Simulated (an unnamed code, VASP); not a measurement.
## Si2Ni: VASP beside the unnamed code

One calculation is typed for both programs; each brings its own data sets. How far apart do they land? The cell is taken from a series of runs on this material, whose earlier steps may have relaxed, scaled, displaced or heated it; both programs get it as it stands.

Method: plane waves, with VASP 6.6.1 beside it; PBEsol, in the unnamed code.

### Step 1. Starting point

Symmetry: I4/mmm, No. 139, tetragonal system. Conventional cell: a = 3.843 Å, b = 3.843 Å, c = 5.282 Å, α = 90.00°, β = 90.00°, γ = 90.00°. Nearest to Si lie 4 Ni at 2.33 Å. Nearest to Ni lie 8 Si at 2.33 Å. Farther neighbours are not listed.

### Step 2. VASP: zone-centre phonons, PBEsol

Second derivatives magnify differences that forces hide, and they need a tight electronic threshold.

Lines of VASP's logs that name or quote its potential files are left out.

INCAR

```
SYSTEM = Si2Ni
PREC = Accurate
ENCUT = 600
EDIFF = 1E-08
NELM = 120
ISMEAR = 1
SIGMA = 0.2
LREAL = .FALSE.
ALGO = Normal
GGA = PS
NBANDS = 15
LASPH = .TRUE.
LORBIT = 11
LWAVE = .FALSE.
LCHARG = .FALSE.
ISIF = 2
IBRION = 8
GGA_COMPAT = .FALSE.
KPAR = 2
```

POSCAR

```
Si2Ni
1.0
    0.0000000000      2.7177177519      2.6408978282
    2.7177177519      0.0000000000      2.6408978282
    2.7177177519      2.7177177519      0.0000000000
Si Ni
2 1
Direct
    0.2500000000      0.2500000000      0.2500000000
    0.7500000000      0.7500000000      0.7500000000
    0.0000000000      0.0000000000      0.0000000000
```

KPOINTS

```
Automatic mesh
0
Gamma
16 16 16
0 0 0
```

Potentials, in the order of the species: Si and Ni (PBE family, release 64).

Launch:

```console
> mpirun -np 2 vasp_std
```

Numbers of over 12 decimals in the logs are rounded to 6 here.

What it wrote:

```text
[banner, memory and clock lines left out]
running    2 mpi-ranks, on    1 nodes
 distrk:  each k-point on    1 cores,    2 groups
 distr:  one band on    1 cores,    1 groups

 POSCAR found type information on POSCAR SiNi
 POSCAR found :  2 types and       3 ions
|                                                                             |
|               ----> ADVICE to this user running VASP <----                  |
|                                                                             |
|     You enforced a specific xc type in the INCAR file but a different       |
|     [... a line on the potential file left out ...]
|     I HOPE YOU KNOW WHAT YOU ARE DOING!                                     |
|                                                                             |

 LDA part: xc-table for (Slater+PW92), standard interpolation
 POSCAR, INCAR and KPOINTS ok, starting setup
 FFT: planning ... GRIDC
 FFT: planning ... GRID_SOFT
 FFT: planning ... GRID
 WAVECAR not read
 entering main loop
       N       E                     dE             d eps       ncg     rms          rms(c)
DAV:   1     0.708318565936E+02    0.70832E+02   -0.86118E+03 10494   0.137E+03
DAV:   2    -0.172341528831E+02   -0.88066E+02   -0.81190E+02 11184   0.242E+02
DAV:   3    -0.211972892229E+02   -0.39631E+01   -0.38759E+01 13790   0.554E+01
DAV:   4    -0.212651017189E+02   -0.67812E-01   -0.67741E-01 12264   0.675E+00
DAV:   5    -0.212668598088E+02   -0.17581E-02   -0.17578E-02 13993   0.116E+00    0.173E+01
DAV:   6    -0.262048210248E+02   -0.49380E+01   -0.47939E+01 11316   0.167E+02    0.257E+01
DAV:   7    -0.191270455002E+02    0.70778E+01   -0.14355E+01 13160   0.103E+02    0.403E+00
DAV:   8    -0.190298839886E+02    0.97162E-01   -0.20094E+00 15211   0.228E+01    0.271E+00
DAV:   9    -0.189800538282E+02    0.49830E-01   -0.28436E-01 12898   0.997E+00    0.686E-01
DAV:  10    -0.189773903673E+02    0.26635E-02   -0.10521E-02 14782   0.211E+00    0.303E-01
DAV:  11    -0.189772131439E+02    0.17722E-03   -0.10718E-03 16343   0.351E-01    0.582E-02
DAV:  12    -0.189772320455E+02   -0.18902E-04   -0.41479E-05 12909   0.763E-02    0.253E-02
DAV:  13    -0.189772265542E+02    0.54914E-05   -0.16840E-05 13990   0.105E-01    0.567E-03
DAV:  14    -0.189772265210E+02    0.33180E-07   -0.14636E-06 11891   0.999E-03    0.307E-03
DAV:  15    -0.189772265235E+02   -0.25004E-08   -0.23174E-07 14609   0.113E-02    0.429E-04
DAV:  16    -0.189772265698E+02   -0.46277E-07   -0.32110E-08 10572   0.124E-03    0.227E-04
DAV:  17    -0.189772265720E+02   -0.22656E-08   -0.28543E-10  6894   0.241E-04
   1 F= -.18977227E+02 E0= -.18977176E+02  d E =-.151100E-03
 Linear response reoptimize wavefunctions to high precision
DAV:   1    -0.189772265742E+02   -0.21553E-08   -0.11924E-10  7272   0.197E-04
DAV:   2    -0.189772265742E+02   -0.27285E-11   -0.72850E-11  6180   0.916E-05
 Linear response DOF=           4
 Linear response progress:
  Degree of freedom:   1/  4
       N       E                     dE             d eps       ncg     rms          rms(c)
RMM:   1    -0.201956699561E-01   -0.20196E-01    0.28167E-02 82740   0.122E+00
RMM:   2    -0.175768532699E-01    0.26188E-02   -0.12340E-03 49094   0.533E-01    0.912E-02
RMM:   3    -0.177337565956E-01   -0.15690E-03   -0.43341E-04 55568   0.149E-01    0.501E-02
RMM:   4    -0.178809238018E-01   -0.14717E-03   -0.58514E-05 52359   0.573E-02    0.788E-03
RMM:   5    -0.178700060353E-01    0.10918E-04   -0.39368E-06 57368   0.151E-02    0.476E-03
RMM:   6    -0.178557823465E-01    0.14224E-04   -0.67825E-07 58063   0.562E-03    0.797E-04
RMM:   7    -0.178587748995E-01   -0.29926E-05    0.33388E-09 53533   0.241E-03    0.722E-04
RMM:   8    -0.178603774512E-01   -0.16026E-05   -0.87560E-09 53706   0.125E-03    0.361E-04
RMM:   9    -0.178590884361E-01    0.12890E-05   -0.78187E-09 57456   0.435E-04    0.443E-05
RMM:  10    -0.178590860566E-01    0.23795E-08    0.12166E-09 60027   0.115E-04    0.146E-05
 first order change of Fermi-energy  -0.44031E-04
 force on displaced ion       1 direction 1 :  -7.953  -0.000  -0.000
 Linear response progress:
  Degree of freedom:   2/  4
       N       E                     dE             d eps       ncg     rms          rms(c)
RMM:   1    -0.200093062207E-01   -0.20009E-01    0.34981E-02 46627   0.121E+00
RMM:   2    -0.177054033956E-01    0.23039E-02   -0.12390E-03 27722   0.523E-01    0.960E-02
RMM:   3    -0.178571697680E-01   -0.15177E-03   -0.42215E-04 31214   0.147E-01    0.519E-02
RMM:   4    -0.180103902173E-01   -0.15322E-03   -0.61916E-05 29788   0.567E-02    0.841E-03
RMM:   5    -0.179995438967E-01    0.10846E-04   -0.38676E-06 32321   0.150E-02    0.474E-03
RMM:   6    -0.179892977909E-01    0.10246E-04   -0.69563E-07 30243   0.696E-03    0.223E-03
RMM:   7    -0.179899229762E-01   -0.62519E-06    0.16999E-08 28187   0.436E-03    0.615E-04
RMM:   8    -0.179925458494E-01   -0.26229E-05   -0.24527E-08 32672   0.115E-03    0.356E-04
RMM:   9    -0.179918464357E-01    0.69941E-06   -0.45053E-09 33057   0.394E-04    0.806E-05
RMM:  10    -0.179917366543E-01    0.10978E-06    0.15049E-09 33800   0.136E-04    0.289E-05
RMM:  11    -0.179916371594E-01    0.99495E-07   -0.55804E-10 31543   0.631E-05    0.643E-06
RMM:  12    -0.179916441879E-01   -0.70285E-08   -0.43474E-10 34122   0.202E-05    0.250E-06
 first order change of Fermi-energy  -0.42608E-04
 force on displaced ion       1 direction 3 :  -0.000  -0.000  -9.060
 Linear response progress:
  Degree of freedom:   3/  4
       N       E                     dE             d eps       ncg     rms          rms(c)
RMM:   1    -0.192217883242E+00   -0.19222E+00   -0.11137E-01 29173   0.255E+00
RMM:   2    -0.188101243902E+00    0.41166E-02   -0.24511E-03 26464   0.620E-01    0.205E-01
RMM:   3    -0.187918799335E+00    0.18244E-03   -0.33374E-04 29479   0.139E-01    0.121E-01
RMM:   4    -0.188520303291E+00   -0.60150E-03   -0.37956E-04 31104   0.136E-01    0.768E-03
RMM:   5    -0.188478695954E+00    0.41607E-04   -0.65355E-06 32000   0.253E-02    0.437E-03
RMM:   6    -0.188465386508E+00    0.13309E-04   -0.59852E-07 32370   0.595E-03    0.127E-03
RMM:   7    -0.188459766767E+00    0.56197E-05   -0.48281E-08 29335   0.256E-03    0.737E-04
RMM:   8    -0.188454415997E+00    0.53508E-05   -0.11692E-08 31216   0.116E-03    0.233E-04
RMM:   9    -0.188452384937E+00    0.20311E-05   -0.11786E-09 32736   0.323E-04    0.332E-05
RMM:  10    -0.188452053733E+00    0.33120E-06   -0.57663E-12 33831   0.796E-05    0.135E-05
RMM:  11    -0.188452030709E+00    0.23024E-07    0.12158E-10 33858   0.259E-05    0.414E-06
RMM:  12    -0.188451988353E+00    0.42356E-07    0.17590E-10 33752   0.906E-06    0.135E-06
RMM:  13    -0.188452004351E+00   -0.15998E-07   -0.17065E-10 32754   0.511E-06    0.342E-07
RMM:  14    -0.188452002902E+00    0.14494E-08    0.28326E-11 25487   0.243E-06    0.167E-07
 first order change of Fermi-energy  -0.13128E-04
 force on displaced ion       3 direction 1 : -10.463   0.000   0.000
 Linear response progress:
  Degree of freedom:   4/  4
       N       E                     dE             d eps       ncg     rms          rms(c)
RMM:   1    -0.191610664905E+00   -0.19161E+00   -0.10939E-01 16472   0.254E+00
RMM:   2    -0.187904284546E+00    0.37064E-02   -0.23742E-03 14856   0.612E-01    0.204E-01
RMM:   3    -0.187731468325E+00    0.17282E-03   -0.32692E-04 16523   0.137E-01    0.120E-01
RMM:   4    -0.188354839302E+00   -0.62337E-03   -0.37645E-04 17383   0.136E-01    0.764E-03
RMM:   5    -0.188312557043E+00    0.42282E-04   -0.66508E-06 17916   0.259E-02    0.556E-03
RMM:   6    -0.188305373383E+00    0.71837E-05   -0.68259E-07 15810   0.953E-03    0.370E-03
RMM:   7    -0.188287591224E+00    0.17782E-04   -0.29459E-07 18112   0.488E-03    0.571E-04
RMM:   8    -0.188283245531E+00    0.43457E-05   -0.12009E-08 18528   0.993E-04    0.257E-04
RMM:   9    -0.188280460834E+00    0.27847E-05   -0.72056E-10 17767   0.275E-04    0.375E-05
RMM:  10    -0.188280113504E+00    0.34733E-06   -0.31507E-10 19049   0.756E-05    0.118E-05
RMM:  11    -0.188280085938E+00    0.27566E-07   -0.15054E-10 18644   0.288E-05    0.412E-06
RMM:  12    -0.188280050819E+00    0.35119E-07   -0.54686E-10 18878   0.962E-06    0.122E-06
RMM:  13    -0.188280053135E+00   -0.23152E-08   -0.80639E-11 18342   0.438E-06    0.368E-07
 first order change of Fermi-energy  -0.63763E-03
 force on displaced ion       3 direction 3 :   0.000   0.000 -10.187
 Linear response finished
```

OUTCAR, selected parts (step 2):

```text
ion  position               nearest neighbor table
   1  0.250  0.250  0.250-   3 2.33   3 2.33   3 2.33   3 2.33   2 2.64   2 2.64   2 2.72   2 2.72
                             2 2.72   2 2.72
   2  0.750  0.750  0.750-   3 2.33   3 2.33   3 2.33   3 2.33   1 2.64   1 2.64   1 2.72   1 2.72
                             1 2.72   1 2.72
   3  0.000  0.000  0.000-   2 2.33   1 2.33   2 2.33   1 2.33   2 2.33   2 2.33   1 2.33   1 2.33

  LATTYP: Found a body centered tetragonal cell.
 ALAT       =     3.8434333034
 C/A-ratio  =     1.3742389263

 Subroutine GETGRP returns: Found 16 space group operations
 (whereof 16 operations were pure point group operations)

The static configuration has the point symmetry D_4h.

 Found    349 irreducible k-points:

   k-points           NKPTS =    349   k-points in BZ     NKDIM =    349   number of bands    NBANDS=     15

   dimension x,y,z NGX =    30 NGY =   30 NGZ =   32
   dimension x,y,z NGXF=    60 NGYF=   60 NGZF=   64

   ENCUT  =  600.0 eV  44.10 Ry    6.64 a.u.   7.57  7.57  7.68*2*pi/ulx,y,z

   NELECT =      18.0000    total number of electrons

 k-points in reciprocal lattice and weights: Automatic mesh
   0.00000000  0.00000000  0.00000000       0.000
   0.06250000  0.00000000  0.00000000       0.002
   0.12500000  0.00000000  0.00000000       0.002
   0.18750000  0.00000000  0.00000000       0.002
   0.25000000  0.00000000  0.00000000       0.002
   0.31250000  0.00000000  0.00000000       0.002
   0.37500000  0.00000000  0.00000000       0.002
   0.43750000  0.00000000  0.00000000       0.002
   0.50000000  0.00000000  0.00000000       0.001
[...]
-0.31250000  0.18750000  0.50000000       0.001
  -0.25000000  0.25000000  0.50000000       0.000

 average (electrostatic) potential at core
       1 -79.4673       2 -79.4673       3 -82.0012

  Total        0.0348834      0.0348834      0.4082633      0.0000000     -0.0000000      0.0000000
  in kB        1.4326461      1.4326461     16.7672028      0.0000000     -0.0000000      0.0000000
  external PRESSURE =       6.5441650 kB  Pullay stress =       0.0000000 kB

  energy-cutoff  :      600.00
  volume of cell :       39.01
      direct lattice vectors                 reciprocal lattice vectors
     0.000000000  2.717717752  2.640897828    -0.183977898  0.183977898  0.189329551
     2.717717752  0.000000000  2.640897828     0.183977898 -0.183977898  0.189329551
     2.717717752  2.717717752  0.000000000     0.183977898  0.183977898 -0.189329551

 POSITION                                       TOTAL-FORCE (eV/Angst)
 -----------------------------------------------------------------------------------
      1.35886      1.35886      1.32045        -0.000000     -0.000000     -0.000000
      4.07658      4.07658      3.96135         0.000000      0.000000      0.000000
      0.00000      0.00000      0.00000        -0.000000      0.000000      0.000000
 -----------------------------------------------------------------------------------
    total drift:                                0.000000     -0.000000     -0.000000

 Eigenvectors and eigenvalues of the dynamical matrix
 ----------------------------------------------------

   1 f  =   10.650292 THz    66.917758 2PiTHz  355.255499 cm-1    44.046048 meV
             X         Y         Z           dx          dy          dz
      1.358859  1.358859  1.320449    -0.000000   -0.000000   -0.707107
      4.076577  4.076577  3.961347     0.000000    0.000000    0.707107
      0.000000  0.000000  0.000000     0.000000   -0.000000   -0.000000

   2 f  =    9.639992 THz    60.569855 2PiTHz  321.555514 cm-1    39.867785 meV
             X         Y         Z           dx          dy          dz
      1.358859  1.358859  1.320449     0.132667   -0.694550    0.000000
      4.076577  4.076577  3.961347    -0.132667    0.694550   -0.000000
      0.000000  0.000000  0.000000    -0.000000   -0.000000   -0.000000

   3 f  =    9.639992 THz    60.569855 2PiTHz  321.555514 cm-1    39.867785 meV
             X         Y         Z           dx          dy          dz
      1.358859  1.358859  1.320449    -0.694550   -0.132667    0.000000
      4.076577  4.076577  3.961347     0.694550    0.132667   -0.000000
      0.000000  0.000000  0.000000     0.000000    0.000000    0.000000

   4 f  =    9.436992 THz    59.294367 2PiTHz  314.784155 cm-1    39.028244 meV
             X         Y         Z           dx          dy          dz
      1.358859  1.358859  1.320449     0.503493   -0.043171   -0.000000
      4.076577  4.076577  3.961347     0.503493   -0.043171   -0.000000
      0.000000  0.000000  0.000000    -0.696916    0.059756    0.000000

   5 f  =    9.436992 THz    59.294367 2PiTHz  314.784155 cm-1    39.028244 meV
             X         Y         Z           dx          dy          dz
      1.358859  1.358859  1.320449    -0.043171   -0.503493   -0.000000
      4.076577  4.076577  3.961347    -0.043171   -0.503493   -0.000000
      0.000000  0.000000  0.000000     0.059756    0.696916    0.000000

   6 f  =    9.310219 THz    58.497832 2PiTHz  310.555482 cm-1    38.503955 meV
             X         Y         Z           dx          dy          dz
      1.358859  1.358859  1.320449    -0.000000    0.000000   -0.505275
      4.076577  4.076577  3.961347    -0.000000    0.000000   -0.505275
      0.000000  0.000000  0.000000    -0.000000   -0.000000    0.699567

   7 f/i=    0.002191 THz     0.013765 2PiTHz    0.073076 cm-1     0.009060 meV
             X         Y         Z           dx          dy          dz
      1.358859  1.358859  1.320449    -0.210404    0.447617   -0.000000
      4.076577  4.076577  3.961347    -0.210404    0.447617   -0.000000
      0.000000  0.000000  0.000000    -0.304016    0.646770   -0.000000

   8 f/i=    0.002191 THz     0.013765 2PiTHz    0.073076 cm-1     0.009060 meV
             X         Y         Z           dx          dy          dz
      1.358859  1.358859  1.320449    -0.447617   -0.210404    0.000000
      4.076577  4.076577  3.961347    -0.447617   -0.210404    0.000000
      0.000000  0.000000  0.000000    -0.646770   -0.304016    0.000000

   9 f/i=    0.003392 THz     0.021311 2PiTHz    0.113135 cm-1     0.014027 meV
             X         Y         Z           dx          dy          dz
      1.358859  1.358859  1.320449     0.000000    0.000000    0.494669
      4.076577  4.076577  3.961347     0.000000    0.000000    0.494669
      0.000000  0.000000  0.000000     0.000000    0.000000    0.714567

 ELASTIC MODULI CONTR FROM IONIC RELAXATION (kBar)
 Direction    XX          YY          ZZ          XY          YZ          ZX
 --------------------------------------------------------------------------------
 XX          -0.0000     -0.0000      0.0000      0.0000     -0.0000     -0.0000
 YY          -0.0000     -0.0000      0.0000      0.0000     -0.0000     -0.0000
 ZZ           0.0000      0.0000      0.0000      0.0000      0.0000      0.0000
 XY           0.0000      0.0000      0.0000   -384.8188      0.0000      0.0000
 YZ          -0.0000     -0.0000      0.0000      0.0000   -388.8116     -0.0000
 ZX          -0.0000     -0.0000      0.0000      0.0000     -0.0000   -384.0826
 --------------------------------------------------------------------------------
```

This run has no spin polarisation, so a moment on Ni, if there is one, isn't seen. The PAW data sets were made with PBE, which is usual practice but a small mismatch for other functionals.

(Continued in part 2 of 2.)

[Lines on the potential files, build, host, timing and source positions are cut from VASP's logs without a mark.]

[Logs are printed without paths, hosts, clocks, repeated set-up lines and the standing remarks that a program may print on its own settings, such as how far it seeks lower states.]

[Hosts, paths, dates, database ids (printed as entryN), source tags and the programs' standing remarks are cut or masked in the printed files.]

[VASP runs that did not converge can be left out without a line of their own.]
